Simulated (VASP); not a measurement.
# LuAl2 (Fd-3m) in VASP: single point with LDA

Aim: the single point of LuAl2 with LDA.

Everything below comes from runs of VASP 6.6.1. Logs are shortened: lines on timing, memory, paths and dates and some standing lists are left out, and cuts for length are marked.

### 1 The cell of the first run

It takes space group Fd-3m (No. 227, cubic). The conventional cell has a = 7.712 Å, b = 7.712 Å, c = 7.712 Å, α = 90.00°, β = 90.00°, γ = 90.00°. Lu (site symmetry -43m) has 12 Al at 3.20 Å and 4 Lu at 3.34 Å within 4.2 Å. Al (site symmetry -3m) has 6 Al at 2.73 Å and 6 Lu at 3.20 Å within 3.6 Å.

### 2 Single point, LDA

INCAR

```
PREC = Accurate
ENCUT = 600
EDIFF = 1E-6
ISMEAR = 0
SIGMA = 0.05
LREAL = False
LASPH = True
NELM = 120
ALGO = Normal
ISIF = 2
LWAVE = False
LCHARG = False
GGA = CA
NBANDS = 40
GGA_COMPAT = False
```

KPOINTS

```
regular mesh
0
Gamma
  5 5 5
```

POSCAR

```
LuAl2
1.0
    0.0000000000      3.8561650000      3.8561650000
    3.8561650000      0.0000000000      3.8561650000
    3.8561650000      3.8561650000      0.0000000000
Lu Al
2 4
Direct
    1.0000000000      1.0000000000      1.0000000000
    0.2500000000      0.2500000000      0.2500000000
    0.6250000000      0.6250000000      0.6250000000
    0.1250000000      0.6250000000      0.6250000000
    0.6250000000      0.1250000000      0.6250000000
    0.6250000000      0.6250000000      0.1250000000
```

Potentials or basis: VASP PAW PBE potentials, release 64 (Lu, Al).

On the command line:

```console
cat potpaw_PBE.64/Lu/POTCAR potpaw_PBE.64/Al/POTCAR > POTCAR
mpirun -np 1 vasp_std > vasp.out
```

OUTCAR:

```text
PREC = Accurate
   ENCUT = 600
   EDIFF = 1E-6
   ISMEAR = 0
   LREAL = False
   LASPH = True
   NELM = 120
   ISIF = 2
   GGA = CA

 ion  position               nearest neighbor table
   1  0.000  0.000  0.000-   6 3.20   5 3.20   6 3.20   3 3.20   4 3.20   6 3.20   3 3.20   4 3.20
                             5 3.20   4 3.20   5 3.20   3 3.20   2 3.34   2 3.34   2 3.34   2 3.34
   2  0.250  0.250  0.250-   6 3.20   5 3.20   4 3.20   3 3.20   4 3.20   5 3.20   3 3.20   4 3.20
                             6 3.20   3 3.20   5 3.20   6 3.20   1 3.34   1 3.34   1 3.34   1 3.34
   3  0.625  0.625  0.625-   4 2.73   5 2.73   6 2.73   6 2.73   5 2.73   4 2.73   1 3.20   2 3.20
                             1 3.20   2 3.20   1 3.20   2 3.20
   4  0.125  0.625  0.625-   3 2.73   6 2.73   5 2.73   3 2.73   5 2.73   6 2.73   2 3.20   1 3.20
                             1 3.20   2 3.20   2 3.20   1 3.20
   5  0.625  0.125  0.625-   3 2.73   6 2.73   3 2.73   4 2.73   6 2.73   4 2.73   2 3.20   1 3.20
                             2 3.20   2 3.20   1 3.20   1 3.20
   6  0.625  0.625  0.125-   3 2.73   3 2.73   4 2.73   5 2.73   5 2.73   4 2.73   1 3.20   2 3.20
                             1 3.20   2 3.20   1 3.20   2 3.20

  LATTYP: Found a face centered cubic cell.
 ALAT       =     7.7123300000

  Lattice vectors:

 A1 = (   0.0000000000,   3.8561650000,   3.8561650000)
 A2 = (   3.8561650000,   0.0000000000,   3.8561650000)
 A3 = (   3.8561650000,   3.8561650000,   0.0000000000)

Analysis of symmetry for initial positions (statically):
=====================================================================
 Subroutine PRICEL returns:
 Original cell was already a primitive cell.

 Routine SETGRP: Setting up the symmetry group for a
 face centered cubic supercell.

 Subroutine GETGRP returns: Found 48 space group operations
 (whereof 24 operations were pure point group operations)
 out of a pool of 48 trial point group operations.

The static configuration has the point symmetry T_d .
 The point group associated with its full space group is O_h .

Analysis of symmetry for dynamics (positions and initial velocities):
=====================================================================
 Subroutine PRICEL returns:
 Original cell was already a primitive cell.

 Routine SETGRP: Setting up the symmetry group for a
 face centered cubic supercell.

 Subroutine GETGRP returns: Found 48 space group operations
 (whereof 24 operations were pure point group operations)
 out of a pool of 48 trial point group operations.

The dynamic configuration has the point symmetry T_d .
 The point group associated with its full space group is O_h .

 Subroutine INISYM returns: Found 48 space group operations
 (whereof 24 operations are pure point group operations),
 and found     1 'primitive' translations

----------------------------------------------------------------------------------------

                                     Primitive cell

  volume of cell :     114.6824

  direct lattice vectors                    reciprocal lattice vectors
     0.000000000  3.856165000  3.856165000    -0.129662501  0.129662501  0.129662501
     3.856165000  0.000000000  3.856165000     0.129662501 -0.129662501  0.129662501
     3.856165000  3.856165000  0.000000000     0.129662501  0.129662501 -0.129662501

  length of vectors
     5.453440842  5.453440842  5.453440842     0.224582040  0.224582040  0.224582040

  position of ions in fractional coordinates (direct lattice)
     0.000000000  0.000000000  0.000000000
     0.250000000  0.250000000  0.250000000
     0.625000000  0.625000000  0.625000000
     0.125000000  0.625000000  0.625000000
     0.625000000  0.125000000  0.625000000
     0.625000000  0.625000000  0.125000000

  ion indices of the primitive-cell ions
   primitive index   ion index
                 1           1
                 2           2
                 3           3
                 4           4
                 5           5
                 6           6

----------------------------------------------------------------------------------------

 KPOINTS: regular mesh

Automatic generation of k-mesh.
 Grid dimensions read from file:
 generate k-points for:    5    5    5

 Generating k-lattice:

  Cartesian coordinates                     Fractional coordinates (reciprocal lattice)
    -0.025932500  0.025932500  0.025932500     0.200000000  0.000000000  0.000000000
     0.025932500 -0.025932500  0.025932500     0.000000000  0.200000000  0.000000000
     0.025932500  0.025932500 -0.025932500     0.000000000  0.000000000  0.200000000

  Length of vectors
     0.044916408  0.044916408  0.044916408

  Shift w.r.t. Gamma in fractional coordinates (k-lattice)
     0.000000000  0.000000000  0.000000000

 Subroutine IBZKPT returns following result:
 ===========================================

 Found     10 irreducible k-points:

 Following reciprocal coordinates:
            Coordinates               Weight
  0.000000  0.000000  0.000000      1.000000
  0.200000  0.000000  0.000000      8.000000
  0.400000  0.000000  0.000000      8.000000
  0.200000  0.200000  0.000000      6.000000
  0.400000  0.200000  0.000000     24.000000
 -0.400000  0.200000  0.000000     24.000000
 -0.200000  0.200000  0.000000     12.000000
  0.400000  0.400000  0.000000      6.000000
 -0.400000  0.400000  0.000000     12.000000
 -0.400000  0.400000  0.200000     24.000000
   k-points           NKPTS =     10   k-points in BZ     NKDIM =     10   number of bands    NBANDS=     40
   number of dos      NEDOS =    301   number of ions     NIONS =      6
   total plane-waves  NPLWV = 110592
   dimension x,y,z NGX =    48 NGY =   48 NGZ =   48
   dimension x,y,z NGXF=    96 NGYF=   96 NGZF=   96
   ions per type =               2   4
   NGX,Y,Z   is equivalent  to a cutoff of  14.63, 14.63, 14.63 a.u.
   NGXF,Y,Z  is equivalent  to a cutoff of  29.27, 29.27, 29.27 a.u.
 SYSTEM =  unknown system
   PREC   = accura    normal or accurate (medium, high low for compatibility)
   ISTART =      0    job   : 0-new  1-cont  2-samecut
   ICHARG =      2    charge: 1-file 2-atom 10-const
   ISPIN  =      1    spin polarized calculation?
   LNONCOLLINEAR =      F non collinear calculations
   LSORBIT =      F    spin-orbit coupling
   LASPH  =      T    aspherical Exc in radial PAW
   ENCUT  =  600.0 eV  44.10 Ry    6.64 a.u.  10.89 10.89 10.89*2*pi/ulx,y,z
   NELM   =    120;   NELMIN=  2; NELMDL= -5     # of ELM steps
   EDIFF  = 0.1E-05   stopping-criterion for ELM
   LREAL  =      F    real-space projection
   EDIFFG = 0.1E-04   stopping-criterion for IOM
   NSW    =      0    number of steps for IOM
   IBRION =     -1    ionic relax: 0-MD 1-quasi-New 2-CG
   NFREE  =      0    steps in history (QN), initial steepest desc. (CG)
   ISIF   =      2    stress and relaxation
   ISYM   =      2    0-nonsym 1-usesym 2-fastsym
   POTIM  = 0.5000    time-step for ionic-motion
   TEBEG  =    0.0;   TEEND  =   0.0 temperature during run
   PSTRESS=    0.0 pullay stress
   NELECT =      62.0000    total number of electrons
   NUPDOWN=      -1.0000    fix difference up-down
   EMIN   =  10.00;   EMAX   =-10.00  energy-range for DOS
   EFERMI =   0.00;   METHOD = LEGACY
   ISMEAR =     0;   SIGMA  =   0.05  broadening in eV -4-tet -1-fermi 0-gaus
   EFERMI_NEDOS =   21; number of points for ismear=-14 and -15
   IALGO  =     38    algorithm
   IMIX   =      4    mixing-type and parameters
     AMIX     =   0.40;   BMIX     =  1.00
     AMIX_MAG =   1.60;   BMIX_MAG =  1.00
  volume/ion in A,a.u.               =      19.11       128.99
  Fermi-wavevector in a.u.,A,eV,Ry     =   1.333644  2.520221 24.199394  1.778605
  Thomas-Fermi vector in A             =   2.462486
   LORBIT       =      0    0 simple, 1 ext, 2 COOP (PROOUT), +10 PAW based schemes
   GGA     = CA    functional components
   LHFCALC =     F    Hartree Fock is set to
   AEXX    =    0.0000 exact exchange contribution
   IVDW    =     0    specifies the selected vdW correction
   LEPSILON=     F    determine dielectric tensor
   LRPA    =     F    only Hartree local field effects (RPA)
 non-spin polarized calculation
 Gauss-broadening in eV      SIGMA  =   0.05
  energy-cutoff  :      600.00
  volume of cell :      114.68
 maximum number of plane-waves:      3848
 NGX is ok and might be reduce to    48
   NGX = 21   NGY = 21   NGZ = 21

 number of electron      62.0000005 magnetization

 Free energy of the ion-electron system (eV)
  ---------------------------------------------------
  ext. energy  EPLUGINS =         0.00000000
  ---------------------------------------------------
  free energy    TOTEN  =       -30.04874287 eV

  energy without entropy =      -30.04294356  energy(sigma->0) =      -30.04584321

 E-fermi :   5.3621     XC(G=0): -11.0050

 val. band max:        5.3229962122   @ k =  -0.4000   0.4000   0.2000
 cond. band min:       5.3847439358   @ k =  -0.2000   0.2000   0.0000
 fundamental gap:      0.0617477236
 Fermi energy:         5.3621139706

 k-point     1 :       0.0000    0.0000    0.0000
  band No.  band energies     occupation
      1     -50.2218      2.00000
      2     -50.1890      2.00000
      3     -21.1907      2.00000
      4     -21.1907      2.00000
      5     -21.1907      2.00000
      6     -20.9969      2.00000
[... 32 lines left out ...]
     39      10.0030      0.00000
     40      10.0030      0.00000

 k-point     2 :       0.2000    0.0000    0.0000
  band No.  band energies     occupation
      1     -50.2195      2.00000
      2     -50.1913      2.00000
      3     -21.1990      2.00000
      4     -21.1990      2.00000
      5     -21.1907      2.00000
      6     -20.9995      2.00000
[... 333 lines left out ...]
     39       9.9952      0.00000
     40      10.4003      0.00000

 k-point    10 :      -0.4000    0.4000    0.2000
  band No.  band energies     occupation
      1     -50.2095      2.00000
      2     -50.2013      2.00000
      3     -21.2383      2.00000
      4     -21.2295      2.00000
      5     -21.1283      2.00000
      6     -21.0648      2.00000
[... 32 lines left out ...]
     39       9.8551      0.00000
     40      10.2566      0.00000

------------------------ aborting loop because EDIFF is reached ----------------------------------------

  FORCE on cell =-STRESS in cart. coord.  units (eV):
  Direction    XX          YY          ZZ          XY          YZ          ZX
  --------------------------------------------------------------------------------------
  -------------------------------------------------------------------------------------
  Total       -2.6399039     -2.6399039     -2.6399039      0.0000000      0.0000000     -0.0000000
  in kB      -36.8809320    -36.8809320    -36.8809320      0.0000000      0.0000000     -0.0000000
  external PRESSURE =     -36.8809320 kB  Pullay stress =       0.0000000 kB

 VOLUME and BASIS-vectors are now :
 -----------------------------------------------------------------------------
  energy-cutoff  :      600.00
  volume of cell :      114.68
      direct lattice vectors                 reciprocal lattice vectors
     0.000000000  3.856165000  3.856165000    -0.129662501  0.129662501  0.129662501
     3.856165000  0.000000000  3.856165000     0.129662501 -0.129662501  0.129662501
     3.856165000  3.856165000  0.000000000     0.129662501  0.129662501 -0.129662501

 POSITION                                       TOTAL-FORCE (eV/Angst)
 -----------------------------------------------------------------------------------
      0.00000      0.00000      0.00000         0.000000      0.000000      0.000000
      1.92808      1.92808      1.92808        -0.000000     -0.000000     -0.000000
      4.82021      4.82021      4.82021        -0.000000     -0.000000      0.000000
      4.82021      2.89212      2.89212        -0.000000     -0.000000      0.000000
      2.89212      4.82021      2.89212        -0.000000     -0.000000      0.000000
      2.89212      2.89212      4.82021        -0.000000     -0.000000      0.000000
 -----------------------------------------------------------------------------------
    total drift:                               -0.000000      0.000000     -0.000000

  FREE ENERGIE OF THE ION-ELECTRON SYSTEM (eV)
  ---------------------------------------------------
  free  energy   TOTEN  =       -30.0487428658 eV

  energy  without entropy=      -30.0429435590  energy(sigma->0) =      -30.04584321
```

It took 59 s on 1 thread of AMD EPYC 7R13 (Zen 3), shared host; peak memory 0.24 GiB.

What came out:

```yaml
Free_energy: -30.0487 eV
Pressure: -3.7 GPa
Band_gap_on_the_k_mesh: zero (bands 31 and 32 overlap by 2.41 eV)
```

Caveat: the cell stands under tension; the PAW data sets were made with another functional, which shifts forces and pressure a little; spin-orbit coupling is left out, which moves the levels of the heavy elements.

The gap in the log of VASP goes by the Fermi energy; the results here count the filled bands.